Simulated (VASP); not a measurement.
# Al14SiN16 (a cell with a defect) in VASP: notebook

The runs below take Al14SiN16 (a cell with a defect) through single point, with PBE.

Everything below comes from runs of VASP 6.6.1. Logs are shortened: lines on timing, memory, paths and dates and some standing lists are left out, and cuts for length are marked.

### Step 1. The cell of the first run

The cell holds a defect, 31 atoms: a = 6.260 Å, b = 6.260 Å, c = 10.035 Å, α = 90.00°, β = 90.00°, γ = 120.00°.

### Step 2. Single point, PBE

The input, INCAR:

```
SYSTEM = Al14SiN16
PREC = Accurate ; ENCUT = 520
EDIFF = 1E-6 ; ISMEAR = -1
SIGMA = 0.01 ; LREAL = Auto
LASPH = .TRUE. ; NELM = 120
ALGO = Normal ; ISIF = 2
LWAVE = .FALSE. ; LCHARG = .TRUE.
GGA = PE ; LELF = .TRUE.
LVHAR = .TRUE. ; NELECT = 128.0
NBANDS = 84 ; GGA_COMPAT = .FALSE.
```

The input, KPOINTS:

```
Automatic mesh
0
Gamma
  1 1 1
  0.25 0.25 0.25
```

The input, POSCAR:

```
Al14SiN16
1.0
    6.2595139102      0.0000000601      0.0000000000
   -3.1297570100      5.4208980298      0.0000000000
    0.0000000000      0.0000000000     10.0348065900
Si N Al
1 16 14
Direct
    0.3328241507      0.1664232922      0.2568995346
    0.3390644347      0.1604175050      0.4244662008
    0.1763115776      0.3227057208      0.1865893940
    0.3353740132      0.1637607494      0.9399571954
    0.1665398215      0.3324445767      0.7181031416
    0.3387649047      0.6826118226      0.4398364772
    0.1731121094      0.8446875766      0.1903492240
    0.3328874184      0.6737469352      0.9423049876
    0.1662767002      0.8349505046      0.6880156965
    0.8164588971      0.1601782188      0.4397788470
    0.6545741647      0.3261218226      0.1903260704
    0.8252409157      0.1660443430      0.9422668972
    0.6642990755      0.3327821288      0.6880313035
    0.8305883596      0.6687510669      0.4392745896
    0.6683999339      0.8306245838      0.1881074525
    0.8317817915      0.6672702801      0.9398185223
    0.6663308666      0.8324732053      0.6928767060
    0.3299127421      0.1692782148      0.7457784824
    0.1669440120      0.3320617631      0.9863685995
    0.3366015681      0.6626339429      0.2616115416
    0.1713989879      0.8354847396      0.4938477501
    0.3287888785      0.6627099139      0.7437619353
    0.1678657526      0.8354522131      0.9995104118
    0.8365008782      0.1625612000      0.2615538117
    0.6639953178      0.3278772243      0.4938400790
    0.8363050339      0.1701762331      0.7437504353
    0.6637029753      0.3312256668      0.9994963932
    0.8306129993      0.6686522040      0.2541282831
    0.6608359850      0.8381751787      0.4974946206
    0.8317893581      0.6673706150      0.7459497462
    0.6646073880      0.8343971672      1.0001447235
```

Potentials or basis: VASP PAW PBE potentials, release 64 (Si, N, Al).

The run is started by

```bash
cat potpaw_PBE.64/Si/POTCAR potpaw_PBE.64/N/POTCAR potpaw_PBE.64/Al/POTCAR > POTCAR
mpirun -np 1 vasp_std > vasp.out
```

OUTCAR:

```text
SYSTEM = Al14SiN16
   PREC = Accurate
   ENCUT = 520
   EDIFF = 1E-6
   ISMEAR = -1
   LREAL = Auto
   LASPH = .TRUE.
   NELM = 120
   ISIF = 2
   GGA = PE
   NELECT = 128.0

 ion  position               nearest neighbor table
   1  0.333  0.166  0.257-   2 1.68   3 1.84   7 1.87  11 1.87  21 2.98  25 2.98  20 3.09  24 3.10
                            28 3.13  28 3.13  27 3.14  23 3.14  24 3.17  20 3.17  19 3.26
   2  0.339  0.160  0.424-   1 1.68  25 1.89  21 1.89
   3  0.176  0.323  0.187-   1 1.84  24 1.99  20 1.99  19 2.01
   4  0.335  0.164  0.940-  23 1.88  27 1.88  19 1.88  18 1.95
   5  0.167  0.332  0.718-  18 1.79  26 1.81  22 1.81
   6  0.339  0.683  0.440-  20 1.79  21 1.82  29 1.84
   7  0.173  0.845  0.190-   1 1.87  23 1.92  28 1.96  20 2.01
   8  0.333  0.674  0.942-  23 1.86  31 1.89  19 1.90  22 1.99
   9  0.166  0.835  0.688-  22 1.90  18 1.90  30 1.90  21 1.95
  10  0.816  0.160  0.440-  24 1.79  25 1.82  29 1.84
  11  0.655  0.326  0.190-   1 1.87  27 1.92  28 1.96  24 2.01
  12  0.825  0.166  0.942-  27 1.86  31 1.89  19 1.90  26 1.99
  13  0.664  0.333  0.688-  26 1.90  18 1.90  30 1.90  25 1.95
  14  0.831  0.669  0.439-  28 1.86  21 1.93  25 1.93  29 1.93
  15  0.668  0.831  0.188-  28 1.88  31 1.89  20 1.94  24 1.94
  16  0.832  0.667  0.940-  31 1.91  27 1.92  23 1.92  30 1.95
[... 15 lines left out ...]
  25  0.664  0.328  0.494-  10 1.82   2 1.89  14 1.93  13 1.95  24 2.96   1 2.98  28 3.03  29 3.06
                            26 3.08  21 3.08  18 3.11  30 3.13  21 3.18  29 3.20
  26  0.836  0.170  0.744-   5 1.81  13 1.90  17 1.90  12 1.99  19 3.02  29 3.06  25 3.08  22 3.08
                            18 3.09  30 3.13  30 3.13  27 3.14  31 3.15  18 3.17  22 3.18
  27  0.664  0.331  0.999-  12 1.86   4 1.88  11 1.92  16 1.92  23 3.10  31 3.11  19 3.11  18 3.12
                            30 3.13  26 3.14  28 3.14   1 3.14  31 3.15  19 3.15  23 3.16  24 3.22
  28  0.831  0.669  0.254-  14 1.86  15 1.88   7 1.96  11 1.96  25 3.03  21 3.03  29 3.06  24 3.07
                            20 3.07  31 3.12   1 3.13   1 3.13  23 3.14  27 3.14  20 3.19  24 3.19
  29  0.661  0.838  0.497-  10 1.84   6 1.84  14 1.93  17 1.96  20 2.95  24 2.95  21 3.06  25 3.06
                            28 3.06  26 3.06  22 3.06  30 3.11  25 3.20  21 3.20
  30  0.832  0.667  0.746-  17 1.87   9 1.90  13 1.90  16 1.95  29 3.11  22 3.13  26 3.13  25 3.13
                            31 3.13  21 3.13  23 3.13  27 3.13  18 3.13  18 3.13  26 3.13  22 3.13
  31  0.665  0.834  0.000-  15 1.89  12 1.89   8 1.89  16 1.91  23 3.11  27 3.11  28 3.12  30 3.13
                            19 3.13  19 3.13  27 3.15  23 3.15  26 3.15  22 3.15  20 3.17  24 3.17

  LATTYP: Found a hexagonal cell.
 ALAT       =     6.2595139102
 C/A-ratio  =     1.6031287308

  Lattice vectors:

 A1 = (   6.2595139102,   0.0000000601,   0.0000000000)
 A2 = (  -3.1297570100,   5.4208980298,   0.0000000000)
 A3 = (   0.0000000000,   0.0000000000,  10.0348065900)

Analysis of symmetry for initial positions (statically):
=====================================================================
 Subroutine PRICEL returns:
 Original cell was already a primitive cell.

 Routine SETGRP: Setting up the symmetry group for a
 hexagonal supercell.

 Subroutine GETGRP returns: Found  1 space group operations
 (whereof  1 operations were pure point group operations)
 out of a pool of 24 trial point group operations.

The static configuration has the point symmetry C_1 .

Analysis of symmetry for dynamics (positions and initial velocities):
=====================================================================
 Subroutine PRICEL returns:
 Original cell was already a primitive cell.

 Routine SETGRP: Setting up the symmetry group for a
 hexagonal supercell.

 Subroutine GETGRP returns: Found  1 space group operations
 (whereof  1 operations were pure point group operations)
 out of a pool of 24 trial point group operations.

The dynamic configuration has the point symmetry C_1 .

 Subroutine INISYM returns: Found  1 space group operations
 (whereof  1 operations are pure point group operations),
 and found     1 'primitive' translations

----------------------------------------------------------------------------------------

                                     Primitive cell

  volume of cell :     340.5029

  direct lattice vectors                    reciprocal lattice vectors
     6.259513910  0.000000060  0.000000000     0.159756813  0.092235641  0.000000000
    -3.129757010  5.420898030  0.000000000    -0.000000002  0.184471279  0.000000000
     0.000000000  0.000000000 10.034806590     0.000000000  0.000000000  0.099653141

  length of vectors
[... 74 lines left out ...]
 Grid dimensions read from file:
 generate k-points for:    1    1    1

 Generating k-lattice:

  Cartesian coordinates                     Fractional coordinates (reciprocal lattice)
     0.159756813  0.092235641  0.000000000     1.000000000 -0.000000000  0.000000000
    -0.000000002  0.184471279  0.000000000     0.000000000  1.000000000  0.000000000
     0.000000000  0.000000000  0.099653141     0.000000000  0.000000000  1.000000000

  Length of vectors
     0.184471279  0.184471279  0.099653141

  Shift w.r.t. Gamma in fractional coordinates (k-lattice)
     0.250000000  0.250000000  0.250000000

 Subroutine IBZKPT returns following result:
 ===========================================

 Found      6 irreducible k-points:

 Following reciprocal coordinates:
            Coordinates               Weight
  0.250000  0.250000  0.250000      2.000000
 -0.250000  0.500000  0.250000      2.000000
  0.500000  0.250000  0.250000      2.000000
 -0.250000 -0.250000  0.250000      2.000000
  0.250000  0.500000  0.250000      2.000000
  0.500000 -0.250000  0.250000      2.000000
   k-points           NKPTS =      6   k-points in BZ     NKDIM =      6   number of bands    NBANDS=     84
   number of dos      NEDOS =    301   number of ions     NIONS =     31
   total plane-waves  NPLWV = 184320
   dimension x,y,z NGX =    48 NGY =   48 NGZ =   80
   dimension x,y,z NGXF=    96 NGYF=   96 NGZF=  160
   ions per type =               1  16  14
   NGX,Y,Z   is equivalent  to a cutoff of  12.75, 12.75, 13.25 a.u.
   NGXF,Y,Z  is equivalent  to a cutoff of  25.50, 25.50, 26.51 a.u.
 SYSTEM =  Al14SiN16
   PREC   = accura    normal or accurate (medium, high low for compatibility)
   ISTART =      0    job   : 0-new  1-cont  2-samecut
   ICHARG =      2    charge: 1-file 2-atom 10-const
   ISPIN  =      1    spin polarized calculation?
   LNONCOLLINEAR =      F non collinear calculations
   LSORBIT =      F    spin-orbit coupling
   LASPH  =      T    aspherical Exc in radial PAW
   ENCUT  =  520.0 eV  38.22 Ry    6.18 a.u.  11.64 11.64 18.66*2*pi/ulx,y,z
   NELM   =    120;   NELMIN=  2; NELMDL= -5     # of ELM steps
   EDIFF  = 0.1E-05   stopping-criterion for ELM
   LREAL  =      T    real-space projection
   EDIFFG = 0.1E-04   stopping-criterion for IOM
   NSW    =      0    number of steps for IOM
   IBRION =     -1    ionic relax: 0-MD 1-quasi-New 2-CG
   NFREE  =      0    steps in history (QN), initial steepest desc. (CG)
   ISIF   =      2    stress and relaxation
   ISYM   =      2    0-nonsym 1-usesym 2-fastsym
   POTIM  = 0.5000    time-step for ionic-motion
   TEBEG  =    0.0;   TEEND  =   0.0 temperature during run
   PSTRESS=    0.0 pullay stress
   NELECT =     128.0000    total number of electrons
   NUPDOWN=      -1.0000    fix difference up-down
   EMIN   =  10.00;   EMAX   =-10.00  energy-range for DOS
   EFERMI =   0.00;   METHOD = LEGACY
   ISMEAR =    -1;   SIGMA  =   0.01  broadening in eV -4-tet -1-fermi 0-gaus
   EFERMI_NEDOS =   21; number of points for ismear=-14 and -15
   IALGO  =     38    algorithm
   IMIX   =      4    mixing-type and parameters
     AMIX     =   0.40;   BMIX     =  1.00
     AMIX_MAG =   1.60;   BMIX_MAG =  1.00
  volume/ion in A,a.u.               =      10.98        74.12
  Fermi-wavevector in a.u.,A,eV,Ry     =   1.181511  2.232733 18.993310  1.395969
  Thomas-Fermi vector in A             =   2.317783
   LORBIT       =      0    0 simple, 1 ext, 2 COOP (PROOUT), +10 PAW based schemes
   GGA     = PE    functional components
   LHFCALC =     F    Hartree Fock is set to
   AEXX    =    0.0000 exact exchange contribution
   IVDW    =     0    specifies the selected vdW correction
   LEPSILON=     F    determine dielectric tensor
   LRPA    =     F    only Hartree local field effects (RPA)
 non-spin polarized calculation
  energy-cutoff  :      520.00
  volume of cell :      340.50
 maximum number of plane-waves:      9148
 NGX is ok and might be reduce to    48
   NGX = 23   NGY = 23   NGZ = 37

 number of electron     127.9999998 magnetization

 Free energy of the ion-electron system (eV)
  ---------------------------------------------------
  ext. energy  EPLUGINS =         0.00000000
  ---------------------------------------------------
  free energy    TOTEN  =      -217.52197970 eV

  energy without entropy =     -217.52197970  energy(sigma->0) =     -217.52197970

 E-fermi :   7.3519     XC(G=0): -10.7363

 val. band max:        7.0746238144   @ k =   0.2500   0.5000   0.2500
 cond. band min:      10.6459309089   @ k =   0.2500   0.5000   0.2500
 fundamental gap:      3.5713070944
 Fermi energy:         7.3519387342

 k-point     1 :       0.2500    0.2500    0.2500
  band No.  band energies     occupation
      1      -9.6739      2.00000
      2      -9.1224      2.00000
      3      -8.8005      2.00000
      4      -8.6432      2.00000
      5      -8.4343      2.00000
      6      -8.1719      2.00000
[... 463 lines left out ...]
     75      12.5149      0.00000
     76      12.6913      0.00000
 [bands above 76 left out]

------------------------ aborting loop because EDIFF is reached ----------------------------------------

  FORCE on cell =-STRESS in cart. coord.  units (eV):
  Direction    XX          YY          ZZ          XY          YZ          ZX
  --------------------------------------------------------------------------------------
  -------------------------------------------------------------------------------------
  Total       15.1845612     13.0890507     21.0780589     -1.7945629      0.4678112     -0.8231670
  in kB       71.4483122     61.5882517     99.1791406     -8.4440034      2.2012041     -3.8732690
  external PRESSURE =      77.4052348 kB  Pullay stress =       0.0000000 kB

 VOLUME and BASIS-vectors are now :
 -----------------------------------------------------------------------------
  energy-cutoff  :      520.00
  volume of cell :      340.50
      direct lattice vectors                 reciprocal lattice vectors
     6.259513910  0.000000060  0.000000000     0.159756813  0.092235641  0.000000000
    -3.129757010  5.420898030  0.000000000    -0.000000002  0.184471279  0.000000000
     0.000000000  0.000000000 10.034806590     0.000000000  0.000000000  0.099653141

 POSITION                                       TOTAL-FORCE (eV/Angst)
 -----------------------------------------------------------------------------------
      1.56245      0.90216      2.57794         0.067632     -0.040509     -0.007170
      1.62031      0.86961      4.25944         0.155385     -0.094334      0.055765
      0.09363      1.74935      1.87239        -0.118271      0.074716     -0.028503
      1.58675      0.88773      9.43229         0.192201     -0.111393      0.059626
      0.00199      1.80215      7.20603        -0.254536      0.150052     -0.023676
     -0.01591      3.70037      4.41367         0.128914     -0.096033     -0.053983
[... 23 lines left out ...]
      3.11789      3.61775      7.48546         0.162319     -0.099855     -0.002343
      1.54866      4.52318      0.00145        -0.118869      0.066960      0.017689
 -----------------------------------------------------------------------------------
    total drift:                                0.002104     -0.006812      0.003957

  FREE ENERGIE OF THE ION-ELECTRON SYSTEM (eV)
  ---------------------------------------------------
  free  energy   TOTEN  =      -217.5219796954 eV

  energy  without entropy=     -217.5219796954  energy(sigma->0) =     -217.52197970
```

Run time: 6.6 min. Hardware: 1 thread of Intel Xeon Platinum 8259CL at 2.50GHz (Skylake/Cascade Lake), shared host; peak memory 0.47 GiB.

What came out:

```
Free energy   : -217.5220 eV
Largest force : 0.296 eV/Å
```

Forces on the atoms (eV/Å):
```
Si   0.068 -0.041 -0.007
N    0.155 -0.094  0.056
N   -0.118  0.075 -0.029
N    0.192 -0.111  0.060
N   -0.255  0.150 -0.024
N    0.129 -0.096 -0.054
N   -0.182  0.044  0.006
N    0.202 -0.101 -0.044
N   -0.164  0.092  0.088
N    0.149 -0.057 -0.051
N   -0.132  0.134  0.007
N    0.190 -0.120 -0.039
N   -0.174  0.104  0.084
N    0.125 -0.078  0.064
N   -0.156  0.094 -0.013
N    0.166 -0.093  0.014
N   -0.194  0.125 -0.151
Al   0.160 -0.092  0.014
Al  -0.129  0.074  0.002
Al   0.112 -0.008 -0.005
Al  -0.118  0.100  0.007
Al   0.107 -0.089 -0.006
Al  -0.113  0.083  0.002
Al   0.065 -0.097 -0.002
Al  -0.149  0.053  0.008
Al   0.131 -0.058 -0.004
Al  -0.131  0.057 -0.002
Al   0.095 -0.058 -0.017
Al  -0.076  0.041  0.024
Al   0.162 -0.100 -0.002
Al  -0.119  0.067  0.018
```

Levels at points of the mesh, in eV from the Fermi level:
```csv
k point,band 60,band 61,band 62,band 63,band 64,band 65,band 66,band 67,band 68,band 69
"(0.25, 0.25, 0.25)",-2.28,-1.99,-1.38,-0.74,-0.49,3.34,3.54,3.92,4.09,4.14
```

Caveat: the k points lie up to 1.16 Å⁻¹ apart; the cell carries a net charge on a neutralising background, which shifts energy and pressure; the cell is charged against a uniform background, so pressure and absolute levels hang on convention.

### Step 3. Single point, PBE

The input, INCAR:

```
SYSTEM = Al14SiN16
ALGO = Normal
EDIFF = 1E-6
ENCUT = 520
GGA = PE
GGA_COMPAT = .FALSE.
ISIF = 2
ISMEAR = -1
LASPH = .TRUE.
LCHARG = .FALSE.
LREAL = Auto
LWAVE = .FALSE.
NBANDS = 84
NELECT = 128.0
NELM = 120
PREC = Accurate
SIGMA = 0.01
```

KPOINTS is that of step 2.

The input, POSCAR:

```
Al14SiN16
1.0
    6.2595139100      0.0000000600      0.0000000000
   -3.1297570100      5.4208980300      0.0000000000
    0.0000000000      0.0000000000     10.0348065900
Si N Al
1 16 14
Direct
    0.1684759787      0.3312317719      0.5001311107
    0.3227678031      0.1768196486      0.4665359924
    0.1660502352      0.3339740424      0.1891619649
    0.3306132643      0.1690763461      0.9344832193
    0.1629306053      0.3368231071      0.6830130630
    0.3233786016      0.6518615412      0.4456727638
    0.1628774572      0.8170237065      0.1923752000
    0.3326672059      0.6690640507      0.9381112452
    0.1645625582      0.8287830727      0.6887962318
    0.8480003132      0.1763701540      0.4456363111
    0.6827266743      0.3366884955      0.1923680164
    0.8307356643      0.1670851107      0.9381671441
    0.6707657145      0.3349843177      0.6888351658
    0.8305660908      0.6687900453      0.4416946617
    0.6681487114      0.8315549452      0.1924864753
    0.8309585936      0.6687337026      0.9402114284
    0.6672193367      0.8326484770      0.6889781088
    0.3331209977      0.1665394616      0.7453419817
    0.1678807555      0.3319671308      1.0094776931
    0.3245329375      0.6563858662      0.2427214389
    0.1635274326      0.8377954895      0.4949232867
    0.3322069215      0.6702947113      0.7520025753
    0.1689981454      0.8389099179      1.0119098233
    0.8435947290      0.1752626477      0.2426915018
    0.6617878712      0.3360405537      0.4949296940
    0.8295485076      0.1675941520      0.7520427286
    0.6608395105      0.3307286650      1.0119134630
    0.8381895538      0.6613682045      0.2445826814
    0.6685172627      0.8312750166      0.4993597026
    0.8336386177      0.6660246962      0.7533766427
    0.6660107529      0.8337317714      1.0036838821
```

Potentials or basis: VASP PAW PBE potentials, release 64 (Si, N, Al).

The run is started by

```bash
cat potpaw_PBE.64/Si/POTCAR potpaw_PBE.64/N/POTCAR potpaw_PBE.64/Al/POTCAR > POTCAR
mpirun -np 1 vasp_std > vasp.out
```

Run time: 6.2 min. Hardware: 1 thread of Intel Xeon Platinum 8259CL at 2.50GHz (Skylake/Cascade Lake), shared host; peak memory 0.47 GiB.

Results (log left out):

```
Free energy   : -217.2980 eV
Largest force : 0.264 eV/Å
```

Forces on the atoms (eV/Å):
```
Si  -0.178  0.108  0.022
N    0.203 -0.117 -0.050
N   -0.166  0.091  0.039
N    0.176 -0.100 -0.021
N   -0.166  0.097  0.030
N    0.228 -0.066  0.052
N   -0.147  0.115 -0.022
N    0.144 -0.086  0.007
N   -0.192  0.109 -0.013
N    0.160 -0.166  0.054
N   -0.175  0.074 -0.022
N    0.147 -0.080  0.001
N   -0.182  0.120 -0.018
N    0.220 -0.110 -0.097
N   -0.148  0.091  0.034
N    0.153 -0.088 -0.012
N   -0.164  0.090  0.003
Al   0.105 -0.064 -0.006
Al  -0.077  0.043  0.006
Al   0.141 -0.132  0.000
Al  -0.128  0.041 -0.015
Al   0.100 -0.072  0.006
Al  -0.122  0.035  0.001
Al   0.183 -0.058  0.000
Al  -0.096  0.081 -0.012
Al   0.106 -0.052  0.008
Al  -0.092  0.085  0.000
Al   0.106 -0.061  0.020
Al  -0.165  0.093 -0.007
Al   0.113 -0.068  0.009
Al  -0.087  0.049  0.004
```

Levels at points of the mesh, in eV from the Fermi level:
| k point | band 61 | band 62 | band 63 | band 64 | band 65 | band 66 | band 67 | band 68 |
| --- | --- | --- | --- | --- | --- | --- | --- | --- |
| (0.25, 0.25, 0.25) | -2.14 | -1.79 | -0.88 | -0.25 | 3.15 | 3.43 | 3.70 | 3.73 |

Caveat: the k points lie up to 1.16 Å⁻¹ apart; the cell carries a net charge on a neutralising background, which shifts energy and pressure; the cell is charged against a uniform background, so pressure and absolute levels hang on convention.

[end of part 1 of 2]
